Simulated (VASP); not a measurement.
# AlSi11N16 (a cell with a defect) in VASP: notebook

AlSi11N16 (a cell with a defect) is run at these levels: PBE; tasks: single point.

Everything below comes from runs of VASP 6.6.1. Logs are shortened: lines on timing, memory, paths and dates and some standing lists are left out, and cuts for length are marked.

## (1) The cell of the first run

The cell holds a defect, 28 atoms: a = 7.663 Å, b = 7.663 Å, c = 5.852 Å, α = 90.00°, β = 90.00°, γ = 120.00°.

## (2) Single point, PBE

INCAR reads:

```
PREC = Accurate
ENCUT = 520
EDIFF = 1E-6
ISMEAR = 0
SIGMA = 0.01
LREAL = False
LASPH = True
NELM = 120
ALGO = Normal
ISIF = 2
LWAVE = False
LCHARG = False
GGA = PE
NELECT = 128.0
NBANDS = 84
GGA_COMPAT = False
```

KPOINTS reads:

```
Automatic mesh
0
Gamma
  1 1 1
  0.25 0.25 0.25
```

POSCAR reads:

```
AlSi11N16
1.0
    7.6633883346      0.0000000000      0.0000000000
   -3.8316941673      6.6366889768      0.0000000000
    0.0000000000      0.0000000000      5.8522779955
Si N Al
11 16 1
Direct
    0.2310993400      0.8249884700      0.3750000000
    0.4061108600      0.2310993400      0.1250000000
    0.8249884700      0.5938891400      0.1250000000
    0.1750115300      0.4061108600      0.3750000000
    0.5938891400      0.7689006600      0.3750000000
    0.7689006600      0.1750115300      0.1250000000
    0.2310993400      0.8249884700      0.8750000000
    0.8249884700      0.5938891400      0.6250000000
    0.1750115300      0.4061108600      0.8750000000
    0.5938891400      0.7689006600      0.8750000000
    0.7689006600      0.1750115300      0.6250000000
    0.3333333300      0.6666666700      0.3750000000
    0.6666666700      0.3333333300      0.1250000000
    0.9691753800      0.6699950300      0.3750000000
    0.2991803500      0.9691753800      0.1250000000
    0.6699950300      0.7008196500      0.1250000000
    0.3300049700      0.2991803500      0.3750000000
    0.0308246200      0.3300049700      0.1250000000
    0.7008196500      0.0308246200      0.3750000000
    0.3333333300      0.6666666700      0.8750000000
    0.6666666700      0.3333333300      0.6250000000
    0.9691753800      0.6699950300      0.8750000000
    0.2991803500      0.9691753800      0.6250000000
    0.6699950300      0.7008196500      0.6250000000
    0.3300049700      0.2991803500      0.8750000000
    0.0308246200      0.3300049700      0.6250000000
    0.7008196500      0.0308246200      0.8750000000
    0.4061108600      0.2310993400      0.6250000000
```

Potentials or basis: VASP PAW PBE potentials, release 64 (Si, N, Al).

Launch:

```sh
> cat potpaw_PBE.64/Si/POTCAR potpaw_PBE.64/N/POTCAR potpaw_PBE.64/Al/POTCAR > POTCAR
> mpirun -np 1 vasp_std > vasp.out
```

OUTCAR:

```text
PREC = Accurate
   ENCUT = 520
   EDIFF = 1E-6
   ISMEAR = 0
   LREAL = False
   LASPH = True
   NELM = 120
   ISIF = 2
   GGA = PE
   NELECT = 128.0

 ion  position               nearest neighbor table
   1  0.231  0.825  0.375-  12 1.74  14 1.75  15 1.75  23 1.75   7 2.93   7 2.93   4 3.02   5 3.02
                             8 3.07   3 3.07  28 3.07   2 3.07
   2  0.406  0.231  0.125-  13 1.74  15 1.75  17 1.75  25 1.75  28 2.93  28 2.93   3 3.02   6 3.02
                             4 3.07   9 3.07   7 3.07   1 3.07
   3  0.825  0.594  0.125-  13 1.74  16 1.75  14 1.75  22 1.75   8 2.93   8 2.93   6 3.02   2 3.02
                            10 3.07   5 3.07   7 3.07   1 3.07
   4  0.175  0.406  0.375-  12 1.74  17 1.75  18 1.75  26 1.75   9 2.93   9 2.93   1 3.02   5 3.02
                            28 3.07   2 3.07   6 3.07  11 3.07
   5  0.594  0.769  0.375-  12 1.74  19 1.75  16 1.75  24 1.75  10 2.93  10 2.93   4 3.02   1 3.02
                             3 3.07   8 3.07  11 3.07   6 3.07
   6  0.769  0.175  0.125-  13 1.74  18 1.75  19 1.75  27 1.75  11 2.93  11 2.93   3 3.02   2 3.02
                             4 3.07   9 3.07   5 3.07  10 3.07
   7  0.231  0.825  0.875-  20 1.74  22 1.75  15 1.75  23 1.75   1 2.93   1 2.93   9 3.02  10 3.02
                             8 3.07   3 3.07  28 3.07   2 3.07
   8  0.825  0.594  0.625-  21 1.74  24 1.75  22 1.75  14 1.75   3 2.93   3 2.93  11 3.02  28 3.02
                            10 3.07   5 3.07   1 3.07   7 3.07
   9  0.175  0.406  0.875-  20 1.74  25 1.75  18 1.75  26 1.75   4 2.93   4 2.93   7 3.02  10 3.02
                            28 3.07   2 3.07   6 3.07  11 3.07
  10  0.594  0.769  0.875-  20 1.74  27 1.75  24 1.75  16 1.75   5 2.93   5 2.93   9 3.02   7 3.02
                             3 3.07   8 3.07  11 3.07   6 3.07
  11  0.769  0.175  0.625-  21 1.74  26 1.75  19 1.75  27 1.75   6 2.93   6 2.93   8 3.02  28 3.02
                             4 3.07   9 3.07   5 3.07  10 3.07
  12  0.333  0.667  0.375-   1 1.74   4 1.74   5 1.74
  13  0.667  0.333  0.125-   6 1.74   3 1.74   2 1.74
  14  0.969  0.670  0.375-   1 1.75   3 1.75   8 1.75
  15  0.299  0.969  0.125-   2 1.75   1 1.75   7 1.75
  16  0.670  0.701  0.125-   3 1.75   5 1.75  10 1.75
  17  0.330  0.299  0.375-   4 1.75   2 1.75  28 1.75
[... 8 lines left out ...]
  26  0.031  0.330  0.625-  11 1.75   9 1.75   4 1.75
  27  0.701  0.031  0.875-  10 1.75   6 1.75  11 1.75
  28  0.406  0.231  0.625-  21 1.74  23 1.75  17 1.75  25 1.75   2 2.93   2 2.93   8 3.02  11 3.02
                             4 3.07   9 3.07   1 3.07   7 3.07

  LATTYP: Found a hexagonal cell.
 ALAT       =     7.6633883346
 C/A-ratio  =     0.7636671587

  Lattice vectors:

 A1 = (   7.6633883346,   0.0000000000,   0.0000000000)
 A2 = (  -3.8316941673,   6.6366889768,   0.0000000000)
 A3 = (   0.0000000000,   0.0000000000,   5.8522779955)

Analysis of symmetry for initial positions (statically):
=====================================================================
 Subroutine PRICEL returns:
 Original cell was already a primitive cell.

 Routine SETGRP: Setting up the symmetry group for a
 hexagonal supercell.

 Subroutine GETGRP returns: Found  2 space group operations
 (whereof  1 operations were pure point group operations)
 out of a pool of 24 trial point group operations.

The static configuration has the point symmetry C_1 .
 The point group associated with its full space group is C_1h.

Analysis of symmetry for dynamics (positions and initial velocities):
=====================================================================
 Subroutine PRICEL returns:
 Original cell was already a primitive cell.

 Routine SETGRP: Setting up the symmetry group for a
 hexagonal supercell.

 Subroutine GETGRP returns: Found  2 space group operations
 (whereof  1 operations were pure point group operations)
 out of a pool of 24 trial point group operations.

The dynamic configuration has the point symmetry C_1 .
 The point group associated with its full space group is C_1h.

 Subroutine INISYM returns: Found  2 space group operations
 (whereof  1 operations are pure point group operations),
 and found     1 'primitive' translations

----------------------------------------------------------------------------------------

                                     Primitive cell

  volume of cell :     297.6441

  direct lattice vectors                    reciprocal lattice vectors
     7.663388335  0.000000000  0.000000000     0.130490581  0.075338772  0.000000000
    -3.831694167  6.636688977  0.000000000     0.000000000  0.150677545  0.000000000
     0.000000000  0.000000000  5.852277995     0.000000000  0.000000000  0.170873633

  length of vectors
     7.663388335  7.663388335  5.852277995     0.150677545  0.150677545  0.170873633

  position of ions in fractional coordinates (direct lattice)
     0.231099340  0.824988470  0.375000000
     0.406110860  0.231099340  0.125000000
     0.824988470  0.593889140  0.125000000
     0.175011530  0.406110860  0.375000000
     0.593889140  0.768900660  0.375000000
     0.768900660  0.175011530  0.125000000
[... 20 lines left out ...]
     0.700819650  0.030824620  0.875000000
     0.406110860  0.231099340  0.625000000

  ion indices of the primitive-cell ions
   primitive index   ion index
                 1           1
                 2           2
                 3           3
                 4           4
                 5           5
                 6           6
[... 20 lines left out ...]
                27          27
                28          28

----------------------------------------------------------------------------------------

 KPOINTS: Automatic mesh

Automatic generation of k-mesh.
 Grid dimensions read from file:
 generate k-points for:    1    1    1

 Generating k-lattice:

  Cartesian coordinates                     Fractional coordinates (reciprocal lattice)
     0.130490581  0.075338772  0.000000000     1.000000000 -0.000000000  0.000000000
     0.000000000  0.150677545  0.000000000     0.000000000  1.000000000  0.000000000
     0.000000000  0.000000000  0.170873633     0.000000000  0.000000000  1.000000000

  Length of vectors
     0.150677545  0.150677545  0.170873633

  Shift w.r.t. Gamma in fractional coordinates (k-lattice)
     0.250000000  0.250000000  0.250000000

 Subroutine IBZKPT returns following result:
 ===========================================

 Found      3 irreducible k-points:

 Following reciprocal coordinates:
            Coordinates               Weight
  0.250000  0.250000  0.250000      4.000000
 -0.250000  0.500000  0.250000      4.000000
  0.500000  0.250000  0.250000      4.000000
   k-points           NKPTS =      3   k-points in BZ     NKDIM =      3   number of bands    NBANDS=     84
   number of dos      NEDOS =    301   number of ions     NIONS =     28
   total plane-waves  NPLWV = 172800
   dimension x,y,z NGX =    60 NGY =   60 NGZ =   48
   dimension x,y,z NGXF=   120 NGYF=  120 NGZF=   96
   ions per type =              11  16   1
   NGX,Y,Z   is equivalent  to a cutoff of  13.02, 13.02, 13.64 a.u.
   NGXF,Y,Z  is equivalent  to a cutoff of  26.03, 26.03, 27.27 a.u.
 SYSTEM =  unknown system
   PREC   = accura    normal or accurate (medium, high low for compatibility)
   ISTART =      0    job   : 0-new  1-cont  2-samecut
   ICHARG =      2    charge: 1-file 2-atom 10-const
   ISPIN  =      1    spin polarized calculation?
   LNONCOLLINEAR =      F non collinear calculations
   LSORBIT =      F    spin-orbit coupling
   LASPH  =      T    aspherical Exc in radial PAW
   ENCUT  =  520.0 eV  38.22 Ry    6.18 a.u.  14.25 14.25 10.88*2*pi/ulx,y,z
   NELM   =    120;   NELMIN=  2; NELMDL= -5     # of ELM steps
   EDIFF  = 0.1E-05   stopping-criterion for ELM
   LREAL  =      F    real-space projection
   EDIFFG = 0.1E-04   stopping-criterion for IOM
   NSW    =      0    number of steps for IOM
   IBRION =     -1    ionic relax: 0-MD 1-quasi-New 2-CG
   NFREE  =      0    steps in history (QN), initial steepest desc. (CG)
   ISIF   =      2    stress and relaxation
   ISYM   =      2    0-nonsym 1-usesym 2-fastsym
   POTIM  = 0.5000    time-step for ionic-motion
   TEBEG  =    0.0;   TEEND  =   0.0 temperature during run
   PSTRESS=    0.0 pullay stress
   NELECT =     128.0000    total number of electrons
   NUPDOWN=      -1.0000    fix difference up-down
   EMIN   =  10.00;   EMAX   =-10.00  energy-range for DOS
   EFERMI =   0.00;   METHOD = LEGACY
   ISMEAR =     0;   SIGMA  =   0.01  broadening in eV -4-tet -1-fermi 0-gaus
   EFERMI_NEDOS =   21; number of points for ismear=-14 and -15
   IALGO  =     38    algorithm
   IMIX   =      4    mixing-type and parameters
     AMIX     =   0.40;   BMIX     =  1.00
     AMIX_MAG =   1.60;   BMIX_MAG =  1.00
  volume/ion in A,a.u.               =      10.63        71.74
  Fermi-wavevector in a.u.,A,eV,Ry     =   1.235698  2.335131 20.775416  1.526950
  Thomas-Fermi vector in A             =   2.370337
   LORBIT       =      0    0 simple, 1 ext, 2 COOP (PROOUT), +10 PAW based schemes
   GGA     = PE    functional components
   LHFCALC =     F    Hartree Fock is set to
   AEXX    =    0.0000 exact exchange contribution
   IVDW    =     0    specifies the selected vdW correction
   LEPSILON=     F    determine dielectric tensor
   LRPA    =     F    only Hartree local field effects (RPA)
 non-spin polarized calculation
 Gauss-broadening in eV      SIGMA  =   0.01
  energy-cutoff  :      520.00
  volume of cell :      297.64
 maximum number of plane-waves:      8005
 NGX is ok and might be reduce to    60
   NGX = 29   NGY = 29   NGZ = 21

 number of electron     127.9999987 magnetization

 Free energy of the ion-electron system (eV)
  ---------------------------------------------------
  ext. energy  EPLUGINS =         0.00000000
  ---------------------------------------------------
  free energy    TOTEN  =      -219.34145446 eV

  energy without entropy =     -219.34145446  energy(sigma->0) =     -219.34145446

 E-fermi :   6.3295     XC(G=0): -10.7379

 val. band max:        6.2536940304   @ k =   0.2500   0.2500   0.2500
 cond. band min:      11.2522988372   @ k =  -0.2500   0.5000   0.2500
 fundamental gap:      4.9986048068
 Fermi energy:         6.3295136345

 k-point     1 :       0.2500    0.2500    0.2500
  band No.  band energies     occupation
      1     -11.1007      2.00000
      2     -10.7008      2.00000
      3     -10.3131      2.00000
      4      -9.8596      2.00000
      5      -9.5612      2.00000
      6      -9.4497      2.00000
[... 68 lines left out ...]
     75      12.7816      0.00000
     76      12.9047      0.00000

 k-point     2 :      -0.2500    0.5000    0.2500
  band No.  band energies     occupation
      1     -11.1143      2.00000
      2     -10.7229      2.00000
      3     -10.2382      2.00000
      4      -9.8615      2.00000
      5      -9.5186      2.00000
      6      -9.4596      2.00000
[... 68 lines left out ...]
     75      12.8227      0.00000
     76      12.8422      0.00000

 k-point     3 :       0.5000    0.2500    0.2500
  band No.  band energies     occupation
      1     -11.1030      2.00000
      2     -10.7126      2.00000
      3     -10.3037      2.00000
      4      -9.8443      2.00000
      5      -9.5619      2.00000
      6      -9.3400      2.00000
[... 68 lines left out ...]
     75      12.7342      0.00000
     76      12.9479      0.00000
 [bands above 76 left out]

------------------------ aborting loop because EDIFF is reached ----------------------------------------

  FORCE on cell =-STRESS in cart. coord.  units (eV):
  Direction    XX          YY          ZZ          XY          YZ          ZX
  --------------------------------------------------------------------------------------
  -------------------------------------------------------------------------------------
  Total       17.5200669     17.0904057     15.5334967      1.4911189      0.0000000      0.0000000
  in kB       94.3081221     91.9953146     83.6146865      8.0264887      0.0000000      0.0000000
  external PRESSURE =      89.9727077 kB  Pullay stress =       0.0000000 kB

 VOLUME and BASIS-vectors are now :
 -----------------------------------------------------------------------------
  energy-cutoff  :      520.00
  volume of cell :      297.64
      direct lattice vectors                 reciprocal lattice vectors
     7.663388335  0.000000000  0.000000000     0.130490581  0.075338772  0.000000000
    -3.831694167  6.636688977  0.000000000     0.000000000  0.150677545  0.000000000
     0.000000000  0.000000000  5.852277995     0.000000000  0.000000000  0.170873633

 POSITION                                       TOTAL-FORCE (eV/Angst)
 -----------------------------------------------------------------------------------
     -1.39010      5.47519      2.19460        -0.007351      0.703530      0.933452
      2.22668      1.53373      0.73153        -1.411925      0.724267      0.000000
      4.04661      3.94146      0.73153         0.072130     -0.347403      0.000000
     -0.21491      2.69523      2.19460         1.300940     -0.585603     -0.109525
      1.60501      5.10295      2.19460        -0.210153     -0.264819      0.053963
      5.22179      1.16150      0.73153        -0.112437      0.432297      0.000000
[... 20 lines left out ...]
      5.25254      0.20457      5.12074         0.179810     -0.288586      0.135741
      2.22668      1.53373      3.65767        -0.417281      0.276620      0.000000
 -----------------------------------------------------------------------------------
    total drift:                               -0.000438     -0.000227     -0.000000

  FREE ENERGIE OF THE ION-ELECTRON SYSTEM (eV)
  ---------------------------------------------------
  free  energy   TOTEN  =      -219.3414544610 eV

  energy  without entropy=     -219.3414544610  energy(sigma->0) =     -219.34145446
```

Wall time 3.4 min (1 thread of AMD EPYC 7R43 (Zen 3), shared host); peak memory 0.38 GiB.

Results:

```
Free energy   : -219.3415 eV
Largest force : 3.578 eV/Å
```

Forces on the atoms (eV/Å):
```
Si  -0.007  0.704  0.933
Si  -1.412  0.724  0.000
Si   0.072 -0.347  0.000
Si   1.301 -0.586 -0.110
Si  -0.210 -0.265  0.054
Si  -0.112  0.432  0.000
Si  -0.007  0.704 -0.933
Si   0.070 -1.305  0.000
Si   1.301 -0.586  0.110
Si  -0.210 -0.265 -0.054
Si  -0.956  1.069  0.000
N    0.030  0.071 -0.121
N    0.362 -0.023  0.000
N   -0.068  0.077 -0.306
N    0.200 -0.406  0.000
N    0.109  0.184  0.000
N   -1.607  0.901 -2.699
N   -0.698 -0.050  0.000
N    0.180 -0.289 -0.136
N    0.030  0.071  0.121
N    3.290  1.406  0.000
N   -0.068  0.077  0.306
N    0.342 -3.509  0.000
N   -0.030  0.328  0.000
N   -1.607  0.901  2.699
N   -0.057 -0.005  0.000
N    0.180 -0.289  0.136
Al  -0.417  0.277  0.000
```

Caveat: the cell carries a net charge on a neutralising background, which shifts energy and pressure; the cell is charged against a uniform background, so pressure and absolute levels hang on convention.

(Continued in part 2 of 2.)
